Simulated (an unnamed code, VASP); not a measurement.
**B6O (B6O (R-3m)): VASP beside the unnamed code**

One calculation is typed for both programs; each brings its own data sets and cutoff. How far apart do they land? The cell is taken from a series of runs on this material, whose earlier steps may have relaxed or scaled it; both programs get it as it stands.

Program: the unnamed code. Level of theory: plane waves, with VASP 6.6.1 beside it; relaxation of cell and atoms at PBEsol. Results are calculated unless marked as measured.

## (1) The starting structure

The structure is trigonal, space group R-3m (No. 166). Conventional cell: a = 5.376 Å, b = 5.376 Å, c = 12.276 Å, α = 90.00°, β = 90.00°, γ = 120.00°. Nearest to B lie 1 O at 1.49 Å and 5 B at 1.75 to 1.81 Å. B has 6 B at 1.69 to 1.81 Å nearest. Nearest to O lie 3 B at 1.49 Å. Farther neighbours and most contacts between anions are not listed.

## (2) VASP: relaxation of cell and atoms, PBEsol

The relaxed volume is the usual yardstick between codes: its relative difference is about their pressure difference at one cell divided by the bulk modulus.

Lines of VASP's logs that name or quote its potential files are left out.

INCAR reads:

```
SYSTEM = B6O
PREC = Accurate
ENCUT = 600
EDIFF = 1E-07
NELM = 120
ISMEAR = -1
SIGMA = 0.01
LREAL = .FALSE.
ALGO = Normal
GGA = PS
NBANDS = 38
LORBIT = 11
LWAVE = .FALSE.
LCHARG = .FALSE.
ISIF = 3
IBRION = 2
NSW = 80
EDIFFG = -0.005
LASPH = .TRUE.
GGA_COMPAT = .FALSE.
NELMIN = 4
EFERMI = MIDGAP
KPAR = 4
```

POSCAR reads:

```
B6O
1.0
    2.6882360000      1.5520540000      4.0918640000
   -2.6882360000      1.5520540000      4.0918640000
    0.0000000000     -3.1041080000      4.0918640000
B O
12 2
Direct
    0.7986179550      0.3239104185      0.7986179550
    0.7986179550      0.7986179550      0.3239104185
    0.3239104185      0.7986179550      0.7986179550
    0.6760895815      0.2013820451      0.2013820451
    0.2013820451      0.6760895815      0.2013820451
    0.2013820451      0.2013820451      0.6760895815
    0.9977964224      0.6666079273      0.9977964224
    0.9977964224      0.9977964224      0.6666079273
    0.6666079273      0.9977964224      0.9977964224
    0.3333920727      0.0022035776      0.0022035776
    0.0022035776      0.3333920727      0.0022035776
    0.0022035776      0.0022035776      0.3333920727
    0.3778972533      0.3778972533      0.3778972533
    0.6221027466      0.6221027466      0.6221027466
```

KPOINTS reads:

```
Automatic mesh
0
Gamma
6 6 6
0 0 0
```

PAW data sets: B and O (PBE family, release 64).

Command:

```
$ mpirun -np 4 vasp_std
```

Numbers of over 12 decimals in the logs are rounded to 6 here.

What it wrote:

```text
[banner, memory and clock lines left out]
running    4 mpi-ranks, on    1 nodes
 distrk:  each k-point on    1 cores,    4 groups
 distr:  one band on    1 cores,    1 groups

 POSCAR found type information on POSCAR B O
 POSCAR found :  2 types and      14 ions
|                                                                             |
|               ----> ADVICE to this user running VASP <----                  |
|                                                                             |
|     You enforced a specific xc type in the INCAR file but a different       |
|     [... a line on the potential file left out ...]
|     I HOPE YOU KNOW WHAT YOU ARE DOING!                                     |
|                                                                             |

 LDA part: xc-table for (Slater+PW92), standard interpolation
 POSCAR, INCAR and KPOINTS ok, starting setup
 FFT: planning ... GRIDC
 FFT: planning ... GRID_SOFT
 FFT: planning ... GRID
 WAVECAR not read
 entering main loop
       N       E                     dE             d eps       ncg     rms          rms(c)
DAV:   1     0.166104129694E+03    0.16610E+03   -0.25443E+04  2432   0.133E+03
DAV:   2    -0.990529328871E+02   -0.26516E+03   -0.24838E+03  3080   0.272E+02
DAV:   3    -0.110939733165E+03   -0.11887E+02   -0.11782E+02  3200   0.522E+01
DAV:   4    -0.111057745529E+03   -0.11801E+00   -0.11780E+00  3104   0.550E+00
DAV:   5    -0.111059268513E+03   -0.15230E-02   -0.15225E-02  3048   0.605E-01    0.129E+01
DAV:   6    -0.106307246743E+03    0.47520E+01   -0.49280E+00  2792   0.986E+00    0.711E+00
DAV:   7    -0.105037391550E+03    0.12699E+01   -0.32419E+00  3028   0.840E+00    0.196E+00
DAV:   8    -0.105026071668E+03    0.11320E-01   -0.34557E-01  2940   0.282E+00    0.771E-01
DAV:   9    -0.105027200491E+03   -0.11288E-02   -0.27419E-02  3110   0.855E-01    0.239E-01
DAV:  10    -0.105027219238E+03   -0.18747E-04   -0.40948E-03  3020   0.390E-01    0.103E-01
DAV:  11    -0.105027261843E+03   -0.42605E-04   -0.59799E-04  3048   0.131E-01    0.428E-02
DAV:  12    -0.105027254876E+03    0.69670E-05   -0.31637E-04  3006   0.121E-01    0.192E-02
DAV:  13    -0.105027248751E+03    0.61249E-05   -0.57512E-05  3352   0.511E-02    0.493E-03
DAV:  14    -0.105027249769E+03   -0.10180E-05   -0.71254E-06  2840   0.137E-02    0.270E-03
DAV:  15    -0.105027249997E+03   -0.22751E-06   -0.68115E-07  3184   0.414E-03    0.421E-04
DAV:  16    -0.105027250021E+03   -0.24479E-07   -0.36544E-08  1780   0.970E-04
   1 F= -.10502725E+03 E0= -.10502725E+03  d E =-.105027E+03
[... from here on, the cycles between the ionic steps are left out ...]
   2 F= -.10502732E+03 E0= -.10502732E+03  d E =-.679294E-04
   3 F= -.10502891E+03 E0= -.10502891E+03  d E =-.165985E-02
   4 F= -.10502901E+03 E0= -.10502901E+03  d E =-.100678E-03
   5 F= -.10502903E+03 E0= -.10502903E+03  d E =-.123295E-03
   6 F= -.10502907E+03 E0= -.10502907E+03  d E =-.393374E-04
   7 F= -.10502908E+03 E0= -.10502908E+03  d E =-.474377E-04
   8 F= -.10502910E+03 E0= -.10502910E+03  d E =-.149946E-04
 trial-energy change:   -0.000015  1 .order   -0.000015   -0.000038    0.000009
 step:   0.7704(harm=  0.7615)  dis= 0.00075  next Energy=  -105.029096 (dE=-0.159E-04)
 bond charge predicted
       N       E                     dE             d eps       ncg     rms          rms(c)
DAV:   1    -0.105029095681E+03   -0.27663E-07   -0.37141E-04  2462   0.101E-01    0.340E-03
DAV:   2    -0.105029096432E+03   -0.75097E-06   -0.88997E-06  3194   0.141E-02    0.214E-03
DAV:   3    -0.105029096371E+03    0.60696E-07   -0.12139E-07  2070   0.257E-03    0.117E-03
DAV:   4    -0.105029096363E+03    0.78990E-08   -0.67684E-08  1594   0.150E-03
   9 F= -.10502910E+03 E0= -.10502910E+03  d E =-.157625E-04
 curvature:  -0.59 expect dE=-0.372E-05 dE for cont linesearch -0.990E-08
 trial: gam= 0.23903 g(F)=  0.490E-05 g(S)=  0.145E-05 ort = 0.103E-05 (trialstep = 0.911E+00)
 search vector abs. value=  0.104E-04
 reached required accuracy - stopping structural energy minimisation
```

From OUTCAR (step 2):

```text
ion  position               nearest neighbor table
   1  0.799  0.324  0.799-  14 1.49   6 1.75   4 1.75   8 1.78   9 1.78  11 1.81
   2  0.799  0.799  0.324-  14 1.49   5 1.75   4 1.75   9 1.78   7 1.78  12 1.81
   3  0.324  0.799  0.799-  14 1.49   6 1.75   5 1.75   8 1.78   7 1.78  10 1.81
   4  0.676  0.201  0.201-  13 1.49   2 1.75   1 1.75  12 1.78  11 1.78   9 1.81
   5  0.201  0.676  0.201-  13 1.49   2 1.75   3 1.75  12 1.78  10 1.78   7 1.81
   6  0.201  0.201  0.676-  13 1.49   3 1.75   1 1.75  11 1.78  10 1.78   8 1.81
   7  0.998  0.667  0.998-  11 1.69   2 1.78   3 1.78   9 1.78   8 1.78   5 1.81
   8  0.998  0.998  0.667-  12 1.69   3 1.78   1 1.78   9 1.78   7 1.78   6 1.81
   9  0.667  0.998  0.998-  10 1.69   2 1.78   1 1.78   7 1.78   8 1.78   4 1.81
  10  0.333  0.002  0.002-   9 1.69   6 1.78   5 1.78  11 1.78  12 1.78   3 1.81
  11  0.002  0.333  0.002-   7 1.69   6 1.78   4 1.78  10 1.78  12 1.78   1 1.81
  12  0.002  0.002  0.333-   8 1.69   5 1.78   4 1.78  10 1.78  11 1.78   2 1.81
  13  0.378  0.378  0.378-   4 1.49   5 1.49   6 1.49
  14  0.622  0.622  0.622-   1 1.49   3 1.49   2 1.49

  LATTYP: Found a trigonal (rhomboedric) cell.
 ALAT       =     5.1360332427
 COS(alpha) =     0.4520899845

 Subroutine GETGRP returns: Found 12 space group operations
 (whereof 12 operations were pure point group operations)

The static configuration has the point symmetry D_3d.

 Found     32 irreducible k-points:

   k-points           NKPTS =     32   k-points in BZ     NKDIM =     32   number of bands    NBANDS=     38

   dimension x,y,z NGX =    42 NGY =   42 NGZ =   42
   dimension x,y,z NGXF=    84 NGYF=   84 NGZF=   84

   ENCUT  =  600.0 eV  44.10 Ry    6.64 a.u.  10.26 10.26 10.26*2*pi/ulx,y,z

   NELECT =      48.0000    total number of electrons

 k-points in reciprocal lattice and weights: Automatic mesh
   0.00000000  0.00000000  0.00000000       0.005
   0.16666667  0.00000000  0.00000000       0.028
   0.33333333  0.00000000  0.00000000       0.028
   0.50000000 -0.00000000  0.00000000       0.014
   0.16666667  0.16666667  0.00000000       0.028
   0.33333333  0.16666667  0.00000000       0.056
   0.50000000  0.16666667  0.00000000       0.056
  -0.33333333  0.16666667  0.00000000       0.056
  -0.16666667  0.16666667  0.00000000       0.028
[...]
-0.33333333  0.50000000  0.33333333       0.028
   0.50000000  0.50000000  0.50000000       0.005

 average (electrostatic) potential at core
       1 -27.2203       2 -27.2203       3 -27.2203       4 -27.2203       5 -27.2203
       6 -27.2203       7 -25.7224       8 -25.7224       9 -25.7224      10 -25.7224
      11 -25.7224      12 -25.7224      13 -72.1853      14 -72.1853

 E-fermi :   5.9579

 k-point     1 :       0.0000    0.0000    0.0000
  band No.  band energies     occupation
    ...
     20       2.0932      2.00000
     21       3.0202      2.00000
     22       3.3831      2.00000
     23       4.7110      2.00000
     24       4.7110      2.00000
     25      10.0303      0.00000
     26      10.9683      0.00000
     27      10.9683      0.00000
     28      11.4960      0.00000
     29      11.7234      0.00000
    ...

 k-point     2 :       0.1667    0.0000    0.0000
  band No.  band energies     occupation
    ...
     20       2.5496      2.00000
     21       3.0005      2.00000
     22       3.1758      2.00000
     23       4.4399      2.00000
     24       4.7476      2.00000
     25       9.7695      0.00000
     26      10.6376      0.00000
     27      11.0886      0.00000
     28      11.3225      0.00000
     29      11.8682      0.00000
    ...

 k-point     3 :       0.3333    0.0000    0.0000
  band No.  band energies     occupation
    ...
     20       2.5078      2.00000
     21       3.2435      2.00000
     22       3.3186      2.00000
     23       3.7144      2.00000
     24       4.7938      2.00000
     25       9.3534      0.00000
     26       9.9905      0.00000
     27      10.4922      0.00000
     28      10.5879      0.00000
     29      11.6741      0.00000
    ...

  Total       -0.0140701     -0.0140701      0.0049413      0.0000000      0.0000000      0.0000000
  in kB       -0.2209242     -0.2209243      0.0775873      0.0000000      0.0000000      0.0000000
  external PRESSURE =      -0.1214204 kB  Pullay stress =       0.0000000 kB

  energy-cutoff  :      600.00
  volume of cell :      102.04
      direct lattice vectors                 reciprocal lattice vectors
     2.684870175  1.550110739  4.086263289     0.186228744  0.107519200  0.081574120
    -2.684870175  1.550110739  4.086263289    -0.186228744  0.107519200  0.081574120
    -0.000000000 -3.100221478  4.086263289     0.000000000 -0.215038400  0.081574120

 POSITION                                       TOTAL-FORCE (eV/Angst)
 -----------------------------------------------------------------------------------
      1.27253     -0.73469      7.84992         0.002916     -0.001684     -0.000967
     -0.00000      1.46939      7.84992        -0.000000      0.003367     -0.000967
     -1.27253     -0.73469      7.84992        -0.002916     -0.001684     -0.000967
      1.27253      0.73469      4.40887         0.002916      0.001684      0.000967
     -1.27253      0.73469      4.40887        -0.002916      0.001684      0.000967
     -0.00000     -1.46939      4.40887        -0.000000     -0.003367      0.000967
      0.88901     -0.51327     10.87944        -0.000410      0.000237      0.001401
     -0.00000      1.02654     10.87944        -0.000000     -0.000474      0.001401
     -0.88901     -0.51327     10.87944         0.000410      0.000237      0.001401
      0.88901      0.51327      1.37935        -0.000410     -0.000237     -0.001401
     -0.88901      0.51327      1.37935         0.000410     -0.000237     -0.001401
     -0.00000     -1.02654      1.37935        -0.000000      0.000474     -0.001401
     -0.00000      0.00000      4.63550        -0.000000     -0.000000      0.002728
     -0.00000      0.00000      7.62329        -0.000000     -0.000000     -0.002728
 -----------------------------------------------------------------------------------
    total drift:                                0.000000      0.000000      0.000001

  FREE ENERGIE OF THE ION-ELECTRON SYSTEM (eV)
  ---------------------------------------------------
  free  energy   TOTEN  =      -105.0290963634 eV

  energy  without entropy=     -105.0290963634  energy(sigma->0) =     -105.02909636

 reached required accuracy - stopping structural energy minimisation

 total charge
# of ion       s       p       d       tot
------------------------------------------
    1        0.671   1.395   0.000   2.066
    2        0.671   1.395   0.000   2.066
    3        0.671   1.395   0.000   2.066
    4        0.671   1.395   0.000   2.066
    5        0.671   1.395   0.000   2.066
    6        0.671   1.395   0.000   2.066
    7        0.691   1.391   0.000   2.082
    8        0.691   1.391   0.000   2.082
    9        0.691   1.391   0.000   2.082
   10        0.691   1.391   0.000   2.082
   11        0.691   1.391   0.000   2.082
   12        0.691   1.391   0.000   2.082
   13        1.524   3.672   0.000   5.196
   14        1.524   3.672   0.000   5.196
--------------------------------------------------
tot         11.217  24.063   0.000  35.280

[... 3 further parts left out ...]
```

The gap is read on the k-mesh alone, so it is an upper bound where the band edges lie off the mesh. The PAW data sets were made with PBE, which is usual practice but a small mismatch for other functionals. The run keeps the 12 symmetry operations of its start, so it cannot find a distortion of lower symmetry.

(Continued in part 2 of 2.)

[Lines on the potential files, build, host, timing and source positions are cut from VASP's logs without a mark.]

[Logs are printed without paths, hosts, clocks, repeated set-up lines and the standing remarks that a program may print on its own settings, such as how far it seeks lower states.]

[Hosts, paths, dates, database ids (printed as entryN), source tags and the programs' standing remarks are cut or masked in the printed files.]
